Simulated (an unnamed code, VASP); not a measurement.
# YIn: VASP beside the unnamed code

INCAR

```
SYSTEM = YIn
PREC     = Accurate       ! precision mode
ENCUT    = 520            ! plane-wave cutoff, eV
EDIFF    = 1E-6           ! SCF threshold, eV
ISMEAR   = 0              ! smearing method
SIGMA    = 0.15           ! smearing width, eV
LREAL    = .False.        ! projectors in reciprocal space
LASPH    = .True.         ! aspherical terms in the spheres
NELM     = 80             ! most SCF steps
ALGO     = Fast           ! electronic algorithm
ISIF     = 2              ! what is computed and relaxed
LWAVE    = .False.        ! write WAVECAR
LCHARG   = .True.         ! write CHGCAR
GGA      = PS             ! functional
LELF     = .True.         ! ELF
LVHAR    = .True.       
NBANDS   = 19             ! bands
```

File KPOINTS:

```
regular mesh
0
Gamma
  14 14 14
  0 0 0
```

POSCAR

```
YIn
1.0
    3.7178295092      0.0000000000      0.0000000000
    0.0000000000      3.7178295092      0.0000000000
    0.0000000000      0.0000000000      4.2725296719
Y In
1 1
Direct
    0.5000000000      0.5000000000      0.5000000000
    0.0000000000      0.0000000000      0.0000000000
```

Input for the unnamed code:

```yaml
crystal:
  lattice:
    - [3.7178295092, 0.0, 0.0]
    - [0.0, 3.7178295092, 0.0]
    - [0.0, 0.0, 4.2725296719]
  atoms:
    - { symbol: "Y", position: [0.5, 0.5, 0.5] }
    - { symbol: In, position: [0.0, 0.0, 0.0] }
basis:
  ecutwfc: 420
kpoints:
  mp_grid: { grid: [14, 14, 14] }
hamiltonian:
  xc: pbesol
scf:
  occupations: { method: gaussian, width: 0.15 }
output:
  forces: true
  stress: true
  eigenvalues: true
  write_density: true
  write_potential: true
  elf: true
  volumetric_format: npy
```

Alike in both runs: task single point; functional PBEsol; k mesh 14 × 14 × 14; occupations gaussian, width 0.15 eV; no spin polarisation.

```csv
,VASP,unnamed code
version,VASP 6.6.1,unnamed code
potentials or method,"VASP PAW PBE potentials, release 64 (Y_sv, In_d), cutoff 520 eV","scalar-relativistic, plane waves, PAW"
valence electrons in the cell,24,24
```

The unnamed code gave:

- gap on the k mesh at the Fermi level (eV): none
- pressure (GPa): -6.9
- traceless stress, the component that is largest in VASP (GPa): 0.13

Task: Estimate VASP's values.

Result: gap on the k mesh at the Fermi level (eV): none; pressure (GPa): -7.0; traceless stress, the component that is largest in VASP (GPa): 0.13.

VASP's potentials were made for PBE, not for PBEsol. A gap of «none» marks a metal or a gap that the smearing closes.

Run times:

|  | VASP | unnamed code |
| --- | --- | --- |
| wall time | not given | 9.5 s |
| run on | 1 core | 1 thread |
| processor | Intel Xeon 6975P-C | Intel Xeon 6975P-C (Granite Rapids) |
| launch command | `mpirun -np 1 vasp_std > vasp.out` | `dft run input.yaml --threads 1 --pin off --max-ram 2048MiB --backend cpu --events-out ev --progress --plain --runs-dir out` |

Each time is that of a single run on a host shared with other jobs, which can slow it. A time includes anything else that the run computed. The unnamed code was a development build.
